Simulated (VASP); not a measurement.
# A few sheets of CuF2 in VASP

Aim: model a few sheets of CuF2 by a slab and find how far its highest filled level lies below the vacuum.

Program: VASP 6.6.1. Level of theory: PBEsol, no spin polarisation; plane waves and PAW (Cu, F). Results are calculated unless marked as measured.

Most raw output is cut from this account.

## 1. The structure

The cell holds 6 atoms: 2 Cu and 4 F. Cell: a = 3.747 Å, b = 3.747 Å, c = 18.607 Å, α = 90.0°, β = 90.0°, γ = 90.0°. It derives from CuF2. a few sheets cut from a layered arrangement of the crystal. Vacuum lies along c.

## 2. Relaxing the slab

All atoms relax at the fixed cell.

The input, INCAR:

```
SYSTEM = CuF2
PREC = Normal
ENCUT = 400
EDIFF = 1E-05
NELM = 120
ISMEAR = 0
SIGMA = 0.05
LREAL = .FALSE.
ALGO = Fast
GGA = PS
NBANDS = 31
LORBIT = 11
LWAVE = .FALSE.
LCHARG = .FALSE.
KPAR = 2
IBRION = 2
NSW = 40
ISIF = 2
EDIFFG = -0.03
POTIM = 0.4
MAXMIX = 40
IDIPOL = 3
LDIPOL = .TRUE.
DIPOL = 0.5 0.5 0.5
```

The input, POSCAR:

```
CuF2
1.0
    3.7470110000      0.0000000000      0.0000000000
    0.0000000000      3.7470110000      0.0000000000
    0.0000000000      0.0000000000     18.6073050000
Cu F
2 4
Direct
    0.0000000000      0.0000000000      0.5969324950
    0.0000000000      0.0000000000      0.4030675050
    0.0000000000      0.5000000000      0.5969324950
    0.5000000000      0.0000000000      0.5969324950
    0.0000000000      0.5000000000      0.4030675050
    0.5000000000      0.0000000000      0.4030675050
```

The input, KPOINTS:

```
Automatic mesh
0
Gamma
6 6 1
0 0 0
```

Potentials, in the order of the species: Cu and F (PBE family, release 64).

The run is started by

```bash
mpirun -np 2 vasp_std
```

Elapsed: 51 s, on 2 MPI ranks of Intel Xeon Platinum 8488C (Sapphire Rapids), shared host; peak memory 0.39 GiB.

This run has no spin polarisation, although Cu can carry a moment. LASPH is off, so gradient terms of the non-spherical density inside the spheres are left out; for open d or f shells this can shift gaps and moments. The PAW data sets were made with PBE, which is usual practice but a small mismatch for other functionals. The run keeps the 16 symmetry operations of its start, so it cannot find a distortion of lower symmetry.

Relaxation path:

```tsv
step	energy less that of the first step (eV)	largest force (eV/Å)
1	0.0000	0.0567
2	-0.0003	0.0439
3	-0.0009	0.0229
```

The relaxed structure:

```xyz
6
Lattice="3.7470 0.0000 0.0000 0.0000 3.7470 0.0000 0.0000 0.0000 18.6073" Properties=species:S:1:pos:R:3
Cu    0.0000    0.0000   11.0986
Cu    0.0000    0.0000    7.5087
F     0.0000    1.8735   11.1106
F     1.8735    0.0000   11.1106
F     0.0000    1.8735    7.4967
F     1.8735    0.0000    7.4967
```

Numbers from this step:

- electronic cycles: 32
- electrons: 50
- free energy (TOTEN): -24.46 eV
- energy at zero smearing: -24.46 eV
- Fermi energy: -4.501 eV
- metallic: yes
- dipole moment: 0, 0, 0 e·Å

The run ended after 3 ionic steps, 0.001 eV below its first step, once the forces on the free atoms met EDIFFG = -0.03.

## 3. Potential and states of the slab

A static run writes the electrostatic potential without exchange and correlation (LVHAR), which is flat in the vacuum and gives the level to count from. The dipole correction cancels the field that unlike faces would set up across the vacuum.

The input, INCAR:

```
SYSTEM = CuF2
PREC = Normal
ENCUT = 400
EDIFF = 1E-06
NELM = 120
ISMEAR = 0
SIGMA = 0.05
LREAL = .FALSE.
ALGO = Fast
GGA = PS
NBANDS = 41
LORBIT = 11
LWAVE = .FALSE.
LCHARG = .TRUE.
IDIPOL = 3
LDIPOL = .TRUE.
DIPOL = 0.5 0.5 0.5
LVHAR = .TRUE.
LVACPOTAV = .TRUE.
LELF = .TRUE.
NEDOS = 1500
```

The input, POSCAR:

```
CuF2
1.0
    3.7470110000      0.0000000000      0.0000000000
    0.0000000000      3.7470110000      0.0000000000
    0.0000000000      0.0000000000     18.6073050000
Cu F
2 4
Direct
    0.0000000000      0.0000000000      0.5964624524
    0.0000000000      0.0000000000      0.4035375476
    0.0000000000      0.5000000000      0.5971081398
    0.5000000000      0.0000000000      0.5971081398
    0.0000000000      0.5000000000      0.4028918602
    0.5000000000      0.0000000000      0.4028918602
```

KPOINTS is that of step 2.

The input, KPOINTS_OPT:

```
Line mode
14
Line-mode
Reciprocal
  0.50000000   0.50000000   0.00000000 M
  0.00000000   0.00000000   0.00000000 GAMMA

  0.00000000   0.00000000   0.00000000 GAMMA
  0.00000000   0.50000000   0.00000000 X

  0.00000000   0.50000000   0.00000000 X
  0.50000000   0.50000000   0.00000000 M
```

The run is started by

```bash
mpirun -np 2 vasp_std
```

Wall time 2.2 min (2 MPI ranks); peak memory 0.37 GiB.

Numbers from this step:

- electronic cycles: 24
- DOS at the Fermi level: 6.774 states/eV/cell
- vacuum levels: 1.892, 1.892 eV
- work functions of the upper and lower face: 6.393, 6.393 eV

The electronic bands at the labelled points (eV, zero at the Fermi level; # counts the bands kept):

```tsv
point	#19	#20	#21	#22	#23	#24	#25	#26
M	-0.56	-0.56	1.58	1.58	6.49	8.30	8.61	9.83
0.46 of the way	-0.91	-0.89	0.31	0.31	5.51	6.45	6.71	8.04
Γ	-1.59	-1.58	-1.56	-1.34	3.54	4.66	5.85	6.71
0.54 of the way	-0.98	-0.95	-0.73	-0.61	4.73	5.69	6.34	7.36
X	-0.59	-0.57	-0.39	-0.23	6.01	7.03	7.13	8.12
0.46 of the way	-0.59	-0.56	0.60	0.63	6.26	7.41	7.45	8.61
M	-0.56	-0.56	1.58	1.58	6.49	8.30	8.61	9.83
```

Of the projections kept (Cu, F), the largest for each band there; the rest of the weight can lie on other orbitals:

```tsv
point	#19	#20	#21	#22	#23	#24	#25	#26
M	Cu 0.74	Cu 0.74	Cu 0.62	Cu 0.62	Cu 0.89	Cu 0.76	Cu 0.57	Cu 0.64
Γ	Cu 0.98	Cu 0.98	Cu 1.00	Cu 0.99	Cu 0.76	Cu 0.74	F 0.66	F 0.59
X	Cu 0.75	Cu 0.74	Cu 0.85	Cu 0.85	Cu 0.59	Cu 0.59	Cu 0.64	F 0.76
M	Cu 0.74	Cu 0.74	Cu 0.62	Cu 0.62	Cu 0.89	Cu 0.76	Cu 0.57	Cu 0.64
```

The density of states has structure finer than the step of the table below, so its rows give means over 0.5 eV, whole bins alone (the curve runs from -12.0 to 7.98 eV). Peaks (eV: height): total -5.36: 16.5, -3.84: 19.5, -2.35: 17.3, -1.33: 28.8, -0.97: 16.1, -0.75: 28.7, -0.56: 19.1; Cu d -3.65: 4.02, -1.61: 13.7, -1.33: 24.3, -0.97: 11.0, -0.75: 20.4, -0.56: 13.7, 0.05: 4.85; F p -5.36: 10.1, -3.84: 10.9, -3.65: 8.68, -3.48: 7.39, -2.88: 8.27, -2.35: 13.1, -0.75: 6.83.

Density of states against energy, zero at the Fermi level; means over each step; values in states/eV/cell:

```tsv
energy (eV)	total	Cu d	F p
-7.5	0	0	0
-7.0	1.11	0.118	0.632
-6.5	4.21	0.792	2.37
-6.0	2.68	0.956	1.39
-5.5	5.39	0.775	3.37
-5.0	3.29	0.229	2.18
-4.5	1.75	0.380	0.944
-4.0	6.41	1.38	3.48
-3.5	9.37	2.12	5.27
-3.0	6.26	0.791	4.14
-2.5	5.43	0.297	4.09
-2.0	1.95	0.240	1.42
-1.5	14.0	11.9	1.16
-1.0	13.4	10.1	2.45
-0.5	7.71	5.52	1.67
0.0	2.41	1.63	0.526
0.5	0.407	0.270	0.0899
1.0	1.69	1.05	0.547
1.5	0.322	0.196	0.117
2.0	9.3e-5	5.7e-5	3.6e-5
2.5	0	0	0
3.0	0	0	0
3.5	0.112	0.00759	0.00131
4.0	0.436	0.0316	0.0239
4.5	0.568	0.0361	0.0381
5.0	0.760	0.0401	0.0657
5.5	1.47	0.0969	0.164
6.0	2.34	0.0998	0.271
6.5	2.97	0.0577	0.248
7.0	2.79	0.0477	0.183
7.5	1.77	0.0270	0.0864
```

Zero at the Fermi level. The planar average of the electrostatic potential by height:

```tsv
height (Å)	planar average of the electrostatic potential (eV)
0.0	6.40
0.5	6.40
1.0	6.40
1.5	6.40
2.0	6.40
2.5	6.40
3.0	6.40
3.5	6.40
4.0	6.40
4.5	6.40
5.0	6.39
5.5	6.36
6.0	6.21
6.5	5.38
7.0	-1.34
7.5	-10.5
8.0	-1.43
8.5	5.33
9.0	6.22
9.5	6.27
10.0	5.68
10.5	1.07
11.0	-9.99
11.5	-4.31
12.0	4.78
12.5	6.12
13.0	6.35
13.5	6.39
14.0	6.40
14.5	6.40
15.0	6.40
15.5	6.40
16.0	6.40
16.5	6.40
17.0	6.40
17.5	6.40
18.0	6.40
18.5	6.40
```

ELF in the ca plane at fractional y = 0.000, with atoms of Cu and F within 0.2 Å of it. It is the smooth field of the valence electrons, not physical close to the nuclei.

Ten even steps from '0' (0.00) to '9' (0.80), each cell a mean:
```
00000000000001121001200120002111000000000000
00000000000002011221100011211011000000000000
00000000000000026886200147874100000000000000
00000000000000369889500389798410000000000000
00000000000000259999400279897300000000000000
00000000000001013553100024542010000000000000
00000000000003011001100111011110000000000000
00000000000002121001210120002111000000000000
```
Columns run along c (18.6 Å), rows up along a (3.7 Å). Atoms in or near the plane, at fractional coordinates: Cu at (0.60, 0.00), Cu at (0.40, 0.00), F at (0.60, 0.50), F at (0.40, 0.50).

Valence density in the ca plane at fractional y = 0.000, with atoms of Cu and F within 0.2 Å of it. It is the smooth field of the valence electrons, not physical close to the nuclei.

Ten steps, logarithmic in the rise over the least value, from '0' (0 e/Å³) to '9' (14 e/Å³), each cell a mean:
```
00000000000000015885100137973000000000000000
00000000000000012442100013431000000000000000
00000000000000013553100024642000000000000000
00000000000000026985100037973000000000000000
00000000000000015885100036863000000000000000
00000000000000012442100013431000000000000000
00000000000000013663100025652000000000000000
00000000000000026996200148983100000000000000
```
Columns run along c (18.6 Å), rows up along a (3.7 Å). Atoms in or near the plane, at fractional coordinates: Cu at (0.60, 0.00), Cu at (0.40, 0.00), F at (0.60, 0.50), F at (0.40, 0.50).

Electrostatic potential energy in the ca plane at fractional y = 0.000, with atoms of Cu and F within 0.2 Å of it. With pseudopotentials it is smooth inside the atoms' cores, unlike the true potential.

Ten even steps from '0' (-47 eV) to '9' (2 eV), each cell a mean:
```
99999999999999984004899961016999999999999999
99999999999999997557999986468999999999999999
99999999999999998558999997579999999999999999
99999999999999996006999992029999999999999999
99999999999999997117999994049999999999999999
99999999999999998778999998789999999999999999
99999999999999986226899974248999999999999999
99999999999999983003899951016999999999999999
```
Columns run along c (18.6 Å; values clipped at the 3rd and 97th percentile), rows up along a (3.7 Å). Atoms in or near the plane, at fractional coordinates: Cu at (0.60, 0.00), Cu at (0.40, 0.00), F at (0.60, 0.50), F at (0.40, 0.50).

The vacuum level lies 6.39 eV above the Fermi level at the upper face; both faces agree, as the slab has next to no dipole.

The program found no field-free point at its default tolerance, but its printed level agrees with the flat part of the planar average.

On this mesh the fine structure of the density of states is sampling noise, and high empty states may be cut by the number of bands.

## 4. Putting the energies together

This step: slab, PBEsol; plane waves and PAW (VASP 6.6.1).

No new run; the numbers come from the runs before.

## 5. Slab, other settings

This step: PBEsol, no spin polarisation; plane waves and PAW (Cu, F) (VASP 6.6.1).

The run is repeated with some settings moved, to see what they change.

The input, INCAR:

```
SYSTEM = CuF2
PREC = Medium
ENCUT = 400
EDIFF = 1E-06
NELM = 120
ISMEAR = 0
SIGMA = 0.05
LREAL = .FALSE.
ALGO = Fast
GGA = PS
NBANDS = 31
LORBIT = 11
LWAVE = .FALSE.
LCHARG = .FALSE.
KPAR = 2
IDIPOL = 3
LDIPOL = .TRUE.
DIPOL = 0.5 0.5 0.5
LVHAR = .TRUE.
LVACPOTAV = .TRUE.
KSPACING = 0.3
```

POSCAR is that of step 3.

KPOINTS is that of step 3.

The run is started by

```bash
mpirun -np 2 vasp_std
```

Wall time 44 s (2 MPI ranks); peak memory 0.34 GiB.

Settings moved on purpose: PREC = Medium. The run ended without an error; the comparison shows what it cost.

Against the run that it repeats, NBANDS also differs.

The two runs compared:

```tsv
quantity	this run	the run it repeats	difference
energy at zero smearing (eV)	-24.462	-24.458	-0.00369
free energy (TOTEN) (eV)	-24.467	-24.463	-0.00369
Fermi energy (eV)	-4.5016	-4.5011	-5.0e-4
```

The total energy moves by -0.6 meV an atom.

## 6. Results

```json
{"work function of the clean slab": "6.39 eV"}
```

What this shows: The work function is 6.39 eV at both faces. The atoms hardly moved within the symmetry of the start. The slab ran without spin, so its metallic state may be an artefact. The cell in the plane was kept as given and was not relaxed here.

[Lines on the potential files, build, host, timing and source positions are cut from VASP's logs without a mark.]

[Logs are printed without paths, hosts, clocks, repeated set-up lines and the standing remarks that a program may print on its own settings, such as how far it seeks lower states.]

[Hosts, paths, dates, database ids (printed as entryN), source tags and the programs' standing remarks are cut or masked in the printed files.]

[Runs that stopped without an error message from VASP are left out.]

[In band tables of VASP the shares of atoms and orbitals are scaled to a sum of 1 inside the atoms' spheres.]
